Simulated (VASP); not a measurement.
# YSn3 (Pm-3m) in VASP: further runs

Runs on YSn3. Level: PBEsol. Tasks: single point, relaxation of volume and atoms at fixed shape.

Program: VASP 6.6.1. These are calculated values, not measurements. Logs are shortened: lines on timing, memory, paths and dates and some standing lists are left out, and cuts for length are marked.

## (1) The cell of the first run

It takes space group Pm-3m (No. 221, cubic). Conventional cell: a = 4.645 Å, b = 4.645 Å, c = 4.645 Å, α = 90.00°, β = 90.00°, γ = 90.00°. Within 4.3 Å of Y (site symmetry m-3m) lie 12 Sn at 3.28 Å. Within 4.3 Å of Sn (site symmetry 4/mmm) lie 4 Y at 3.28 Å and 8 Sn at 3.28 Å.

## (2) Single point, PBEsol

File INCAR:

```
ALGO     = Normal         # electronic algorithm
EDIFF    = 1E-6           # SCF threshold, eV
ENCUT    = 520            # plane-wave cutoff, eV
GGA      = PS             # functional
ISIF     = 2              # what is computed and relaxed
ISMEAR   = 1              # smearing method
LASPH    = T              # aspherical terms in the spheres
LCHARG   = T              # write CHGCAR
LELF     = T              # ELF
LREAL    = F              # projectors in reciprocal space
LVHAR    = T            
LWAVE    = F              # write WAVECAR
NBANDS   = 34             # bands
NELM     = 60             # most SCF steps
PREC     = Accurate       # precision mode
SIGMA    = 0.1            # smearing width, eV
```

File KPOINTS:

```
k-points
0
Gamma
  9 9 9
```

File POSCAR:

```
YSn3
1.0
    4.6446931635      0.0000000000      0.0000000000
    0.0000000000      4.6446931635      0.0000000000
    0.0000000000      0.0000000000      4.6446931635
Y Sn
1 3
Direct
    0.0000000000      0.0000000000      0.0000000000
    0.0000000000      0.5000000000      0.5000000000
    0.5000000000      0.0000000000      0.5000000000
    0.5000000000      0.5000000000      0.0000000000
```

Potentials or basis: VASP PAW PBE potentials, release 64 (Y_sv, Sn_d).

Command:

```sh
$ cat potpaw_PBE.64/Y_sv/POTCAR potpaw_PBE.64/Sn_d/POTCAR > POTCAR
$ mpirun -np 1 vasp_std > vasp.out
```

OUTCAR:

```text
EDIFF = 1E-6
   ENCUT = 520
   GGA = PS
   ISIF = 2
   ISMEAR = 1
   LASPH = T
   LREAL = F
   NELM = 60
   PREC = Accurate

 ion  position               nearest neighbor table
   1  0.000  0.000  0.000-   2 3.28   3 3.28   4 3.28   2 3.28   3 3.28   2 3.28   4 3.28   2 3.28
                             3 3.28   4 3.28   3 3.28   4 3.28
   2  0.000  0.500  0.500-   1 3.28   3 3.28   4 3.28   1 3.28   4 3.28   1 3.28   3 3.28   1 3.28
                             3 3.28   4 3.28   4 3.28   3 3.28
   3  0.500  0.000  0.500-   1 3.28   2 3.28   4 3.28   1 3.28   4 3.28   2 3.28   4 3.28   4 3.28
                             1 3.28   2 3.28   1 3.28   2 3.28
   4  0.500  0.500  0.000-   1 3.28   2 3.28   3 3.28   2 3.28   3 3.28   1 3.28   3 3.28   3 3.28
                             1 3.28   2 3.28   2 3.28   1 3.28

  LATTYP: Found a simple cubic cell.
 ALAT       =     4.6446931635

  Lattice vectors:

 A1 = (   4.6446931635,   0.0000000000,   0.0000000000)
 A2 = (   0.0000000000,   4.6446931635,   0.0000000000)
 A3 = (   0.0000000000,   0.0000000000,   4.6446931635)

Analysis of symmetry for initial positions (statically):
=====================================================================
 Subroutine PRICEL returns:
 Original cell was already a primitive cell.

 Routine SETGRP: Setting up the symmetry group for a
 simple cubic supercell.

 Subroutine GETGRP returns: Found 48 space group operations
 (whereof 48 operations were pure point group operations)
 out of a pool of 48 trial point group operations.

The static configuration has the point symmetry O_h .

Analysis of symmetry for dynamics (positions and initial velocities):
=====================================================================
 Subroutine PRICEL returns:
 Original cell was already a primitive cell.

 Routine SETGRP: Setting up the symmetry group for a
 simple cubic supercell.

 Subroutine GETGRP returns: Found 48 space group operations
 (whereof 48 operations were pure point group operations)
 out of a pool of 48 trial point group operations.

The dynamic configuration has the point symmetry O_h .

 Subroutine INISYM returns: Found 48 space group operations
 (whereof 48 operations are pure point group operations),
 and found     1 'primitive' translations

----------------------------------------------------------------------------------------

                                     Primitive cell

  volume of cell :     100.2008

  direct lattice vectors                    reciprocal lattice vectors
     4.644693164  0.000000000  0.000000000     0.215299475  0.000000000  0.000000000
     0.000000000  4.644693164  0.000000000     0.000000000  0.215299475  0.000000000
     0.000000000  0.000000000  4.644693164     0.000000000  0.000000000  0.215299475

  length of vectors
     4.644693164  4.644693164  4.644693164     0.215299475  0.215299475  0.215299475

  position of ions in fractional coordinates (direct lattice)
     0.000000000  0.000000000  0.000000000
     0.000000000  0.500000000  0.500000000
     0.500000000  0.000000000  0.500000000
     0.500000000  0.500000000  0.000000000

  ion indices of the primitive-cell ions
   primitive index   ion index
                 1           1
                 2           2
                 3           3
                 4           4

----------------------------------------------------------------------------------------

 KPOINTS: k-points

Automatic generation of k-mesh.
 Grid dimensions read from file:
 generate k-points for:    9    9    9

 Generating k-lattice:

  Cartesian coordinates                     Fractional coordinates (reciprocal lattice)
     0.023922164  0.000000000  0.000000000     0.111111111  0.000000000  0.000000000
     0.000000000  0.023922164  0.000000000     0.000000000  0.111111111  0.000000000
     0.000000000  0.000000000  0.023922164     0.000000000  0.000000000  0.111111111

  Length of vectors
     0.023922164  0.023922164  0.023922164

  Shift w.r.t. Gamma in fractional coordinates (k-lattice)
     0.000000000  0.000000000  0.000000000

 Subroutine IBZKPT returns following result:
 ===========================================

 Found     35 irreducible k-points:

 Following reciprocal coordinates:
            Coordinates               Weight
  0.000000  0.000000  0.000000      1.000000
  0.111111  0.000000  0.000000      6.000000
  0.222222  0.000000  0.000000      6.000000
  0.333333  0.000000  0.000000      6.000000
  0.444444  0.000000  0.000000      6.000000
  0.111111  0.111111  0.000000     12.000000
[... 16 lines left out ...]
  0.333333  0.333333  0.111111     24.000000
  0.444444  0.333333  0.111111     48.000000
 [... further k-points ...]
   k-points           NKPTS =     35   k-points in BZ     NKDIM =     35   number of bands    NBANDS=     34
   number of dos      NEDOS =    301   number of ions     NIONS =      4
   total plane-waves  NPLWV =  46656
   dimension x,y,z NGX =    36 NGY =   36 NGZ =   36
   dimension x,y,z NGXF=    72 NGYF=   72 NGZF=   72
   ions per type =               1   3
   NGX,Y,Z   is equivalent  to a cutoff of  12.89, 12.89, 12.89 a.u.
   NGXF,Y,Z  is equivalent  to a cutoff of  25.77, 25.77, 25.77 a.u.
 SYSTEM =  unknown system
   PREC   = accura    normal or accurate (medium, high low for compatibility)
   ISTART =      0    job   : 0-new  1-cont  2-samecut
   ICHARG =      2    charge: 1-file 2-atom 10-const
   ISPIN  =      1    spin polarized calculation?
   LNONCOLLINEAR =      F non collinear calculations
   LSORBIT =      F    spin-orbit coupling
   LASPH  =      T    aspherical Exc in radial PAW
   ENCUT  =  520.0 eV  38.22 Ry    6.18 a.u.   8.64  8.64  8.64*2*pi/ulx,y,z
   NELM   =     60;   NELMIN=  2; NELMDL= -5     # of ELM steps
   EDIFF  = 0.1E-05   stopping-criterion for ELM
   LREAL  =      F    real-space projection
   EDIFFG = 0.1E-04   stopping-criterion for IOM
   NSW    =      0    number of steps for IOM
   IBRION =     -1    ionic relax: 0-MD 1-quasi-New 2-CG
   NFREE  =      0    steps in history (QN), initial steepest desc. (CG)
   ISIF   =      2    stress and relaxation
   ISYM   =      2    0-nonsym 1-usesym 2-fastsym
   POTIM  = 0.5000    time-step for ionic-motion
   TEBEG  =    0.0;   TEEND  =   0.0 temperature during run
   PSTRESS=    0.0 pullay stress
   NELECT =      53.0000    total number of electrons
   NUPDOWN=      -1.0000    fix difference up-down
   EMIN   =  10.00;   EMAX   =-10.00  energy-range for DOS
   EFERMI =   0.00;   METHOD = LEGACY
   ISMEAR =     1;   SIGMA  =   0.10  broadening in eV -4-tet -1-fermi 0-gaus
   EFERMI_NEDOS =   21; number of points for ismear=-14 and -15
   IALGO  =     38    algorithm
   IMIX   =      4    mixing-type and parameters
     AMIX     =   0.40;   BMIX     =  1.00
     AMIX_MAG =   1.60;   BMIX_MAG =  1.00
  volume/ion in A,a.u.               =      25.05       169.05
  Fermi-wavevector in a.u.,A,eV,Ry     =   1.323965  2.501931 23.849417  1.752883
  Thomas-Fermi vector in A             =   2.453534
   LORBIT       =      0    0 simple, 1 ext, 2 COOP (PROOUT), +10 PAW based schemes
   GGA     = PS    functional components
   LHFCALC =     F    Hartree Fock is set to
   AEXX    =    0.0000 exact exchange contribution
   IVDW    =     0    specifies the selected vdW correction
   LEPSILON=     F    determine dielectric tensor
   LRPA    =     F    only Hartree local field effects (RPA)
 non-spin polarized calculation
 Methfessel and Paxton  Order N= 1 SIGMA  =   0.10
  energy-cutoff  :      520.00
  volume of cell :      100.20
 maximum number of plane-waves:      2721
 NGX is ok and might be reduce to    36
   NGX = 17   NGY = 17   NGZ = 17

 number of electron      52.9999966 magnetization

 Free energy of the ion-electron system (eV)
  ---------------------------------------------------
  ext. energy  EPLUGINS =         0.00000000
  ---------------------------------------------------
  free energy    TOTEN  =       -21.59827515 eV

  energy without entropy =      -21.59415545  energy(sigma->0) =      -21.59690192

 E-fermi :   8.1266     XC(G=0): -10.8295

 val. band max:        8.1080021962   @ k =   0.3333   0.1111   0.0000
 cond. band min:       8.1302789733   @ k =   0.4444   0.2222   0.1111
 fundamental gap:      0.0222767771
 Fermi energy:         8.1266469070

 k-point     1 :       0.0000    0.0000    0.0000
  band No.  band energies     occupation
      1     -35.0212      2.00000
      2     -15.0628      2.00000
      3     -15.0628      2.00000
      4     -15.0628      2.00000
      5     -13.4578      2.00000
      6     -13.4578      2.00000
[... 26 lines left out ...]
     33      10.0843     -0.00000
     34      10.0843     -0.00000

 k-point     2 :       0.1111    0.0000    0.0000
  band No.  band energies     occupation
      1     -35.0211      2.00000
      2     -15.0689      2.00000
      3     -15.0651      2.00000
      4     -15.0651      2.00000
      5     -13.4566      2.00000
      6     -13.4496      2.00000
[... 26 lines left out ...]
     33      10.6725      0.00000
     34      11.4128      0.00000

 k-point     3 :       0.2222    0.0000    0.0000
  band No.  band energies     occupation
      1     -35.0209      2.00000
      2     -15.0841      2.00000
      3     -15.0708      2.00000
      4     -15.0708      2.00000
      5     -13.4534      2.00000
      6     -13.4310      2.00000
[... 26 lines left out ...]
     33      11.4112      0.00000
     34      11.5695      0.00000
[... 704 lines left out ...]
 k-point    23 :       0.3333    0.3333    0.1111
  band No.  band energies     occupation
      1     -35.0200      2.00000
      2     -15.1045      2.00000
      3     -15.0909      2.00000
      4     -15.0880      2.00000
      5     -13.4063      2.00000
      6     -13.3850      2.00000
[... 26 lines left out ...]
     33      12.3214      0.00000
     34      12.6509      0.00000

 k-point    24 :       0.4444    0.3333    0.1111
  band No.  band energies     occupation
      1     -35.0198      2.00000
      2     -15.1032      2.00000
      3     -15.0970      2.00000
      4     -15.0901      2.00000
      5     -13.3937      2.00000
      6     -13.3757      2.00000
[... 26 lines left out ...]
     33      11.8508      0.00000
     34      12.6090      0.00000

 [... further k-points ...]
[... 5 lines left out ...]
  --------------------------------------------------------------------------------------
  -------------------------------------------------------------------------------------
  Total       -0.0434399     -0.0434399     -0.0434399      0.0000000      0.0000000     -0.0000000
  in kB       -0.6945892     -0.6945892     -0.6945892      0.0000000      0.0000000     -0.0000000
  external PRESSURE =      -0.6945892 kB  Pullay stress =       0.0000000 kB

 VOLUME and BASIS-vectors are now :
 -----------------------------------------------------------------------------
  energy-cutoff  :      520.00
  volume of cell :      100.20
      direct lattice vectors                 reciprocal lattice vectors
     4.644693164  0.000000000  0.000000000     0.215299475  0.000000000  0.000000000
     0.000000000  4.644693164  0.000000000     0.000000000  0.215299475  0.000000000
     0.000000000  0.000000000  4.644693164     0.000000000  0.000000000  0.215299475

 POSITION                                       TOTAL-FORCE (eV/Angst)
 -----------------------------------------------------------------------------------
      0.00000      0.00000      0.00000         0.000000      0.000000      0.000000
      0.00000      2.32235      2.32235         0.000000      0.000000      0.000000
      2.32235      0.00000      2.32235         0.000000      0.000000      0.000000
      2.32235      2.32235      0.00000         0.000000      0.000000      0.000000
 -----------------------------------------------------------------------------------
    total drift:                                0.000000      0.000000      0.000000

  FREE ENERGIE OF THE ION-ELECTRON SYSTEM (eV)
  ---------------------------------------------------
  free  energy   TOTEN  =       -21.5982751498 eV

  energy  without entropy=      -21.5941554476  energy(sigma->0) =      -21.59690192
```

It took 63 s on 1 thread of Intel Xeon 6975P-C (Granite Rapids), shared host; peak memory 0.27 GiB.

What came out:

```yaml
Free_energy: -21.5983 eV
Pressure: -0.1 GPa
Band_gap_on_the_k_mesh: zero (an odd number of electrons rules out a gap without spin polarisation)
```

Levels at points of the mesh, in eV from the Fermi level:
```tsv
k point	band 23	band 24	band 25	band 26	band 27	band 28	band 29	band 30
(0.00, 0.00, 0.00)	-3.21	-3.21	-3.21	1.24	1.24	1.24	1.27	1.86
```

Caveat: the PAW data sets were made with another functional, which shifts forces and pressure a little; spin-orbit coupling is left out, which moves the levels of the heavy elements.

## (3) Relaxation of volume and atoms at fixed shape, PBEsol

This run uses another cell than the first one, of 25.40 Å³/atom.

File INCAR:

```
SYSTEM = YSn3
PREC = Accurate
ENCUT = 600
EDIFF = 1E-6
ISMEAR = 1
SIGMA = 0.1
LREAL = .FALSE.
LASPH = .TRUE.
NELM = 80
ALGO = Normal
ISIF = 8
LWAVE = .FALSE.
LCHARG = .FALSE.
GGA = PS
IBRION = 2
NSW = 60
EDIFFG = -0.01
```

File KPOINTS:

```
regular mesh
0
G
  9 9 9
  0 0 0
```

File POSCAR:

```
YSn3
1.0
    4.6660000000      0.0000000000      0.0000000000
    0.0000000000      4.6660000000      0.0000000000
    0.0000000000      0.0000000000      4.6660000000
Y Sn
1 3
Direct
    0.0000000000      0.0000000000      0.0000000000
    0.0000000000      0.5000000000      0.5000000000
    0.5000000000      0.0000000000      0.5000000000
    0.5000000000      0.5000000000      0.0000000000
```

Potentials or basis: VASP PAW PBE potentials, release 64 (Y_sv, Sn_d).

Command:

```sh
$ cat potpaw_PBE.64/Y_sv/POTCAR potpaw_PBE.64/Sn_d/POTCAR > POTCAR
$ mpirun -np 1 vasp_std > vasp.out
```

Wall time 2.5 min (1 thread of Intel Xeon 6975P-C (Granite Rapids), shared host); peak memory 0.34 GiB.

It converged, with:

```
Free energy                           : -21.5995 eV
Relaxed volume                        : 25.04 Å³/atom
Relaxed cell                          : a = 4.644 Å, b = 4.644 Å, c = 4.644 Å, α = 90.00°, β = 90.00°, γ = 90.00°
Space group after relaxing (to 0.1 Å) : Pm-3m (No. 221)
Energy gained by relaxing             : 1.0 meV/atom
Ionic steps                           : 3
Pressure after relaxing               : 0.0 GPa
Band gap on the k mesh                : zero (an odd number of electrons rules out a gap without spin polarisation)
```

Step by step:
```
step  energy change (eV)  largest force (eV/Å)  pressure (GPa)  volume (Å³)
   1              0.0000                0.0000           -0.87       101.59
   2             -0.0032                0.0000            0.40        99.56
   3             -0.0039                0.0000            0.00       100.17
```

Final structure:
```yaml
crystal:
  lattice:
    - [4.64415, 0.00000, 0.00000]
    - [0.00000, 4.64415, 0.00000]
    - [0.00000, 0.00000, 4.64415]
  atoms:
    - { symbol: Y, position: [0.00000, 0.00000, 0.00000] }
    - { symbol: Sn, position: [0.00000, 0.50000, 0.50000] }
    - { symbol: Sn, position: [0.50000, 0.00000, 0.50000] }
    - { symbol: Sn, position: [0.50000, 0.50000, 0.00000] }
```

Levels at points of the mesh, in eV from the Fermi level:
```
           k point  band 23  band 24  band 25  band 26  band 27  band 28  band 29  band 30
(0.00, 0.00, 0.00)    -3.21    -3.21    -3.21     1.24     1.24     1.24     1.27     1.86
```

Caveat: the PAW data sets were made with another functional, which shifts forces and pressure a little; spin-orbit coupling is left out, which moves the levels of the heavy elements.

The gap in the log of VASP goes by the Fermi energy; the results here count the filled bands.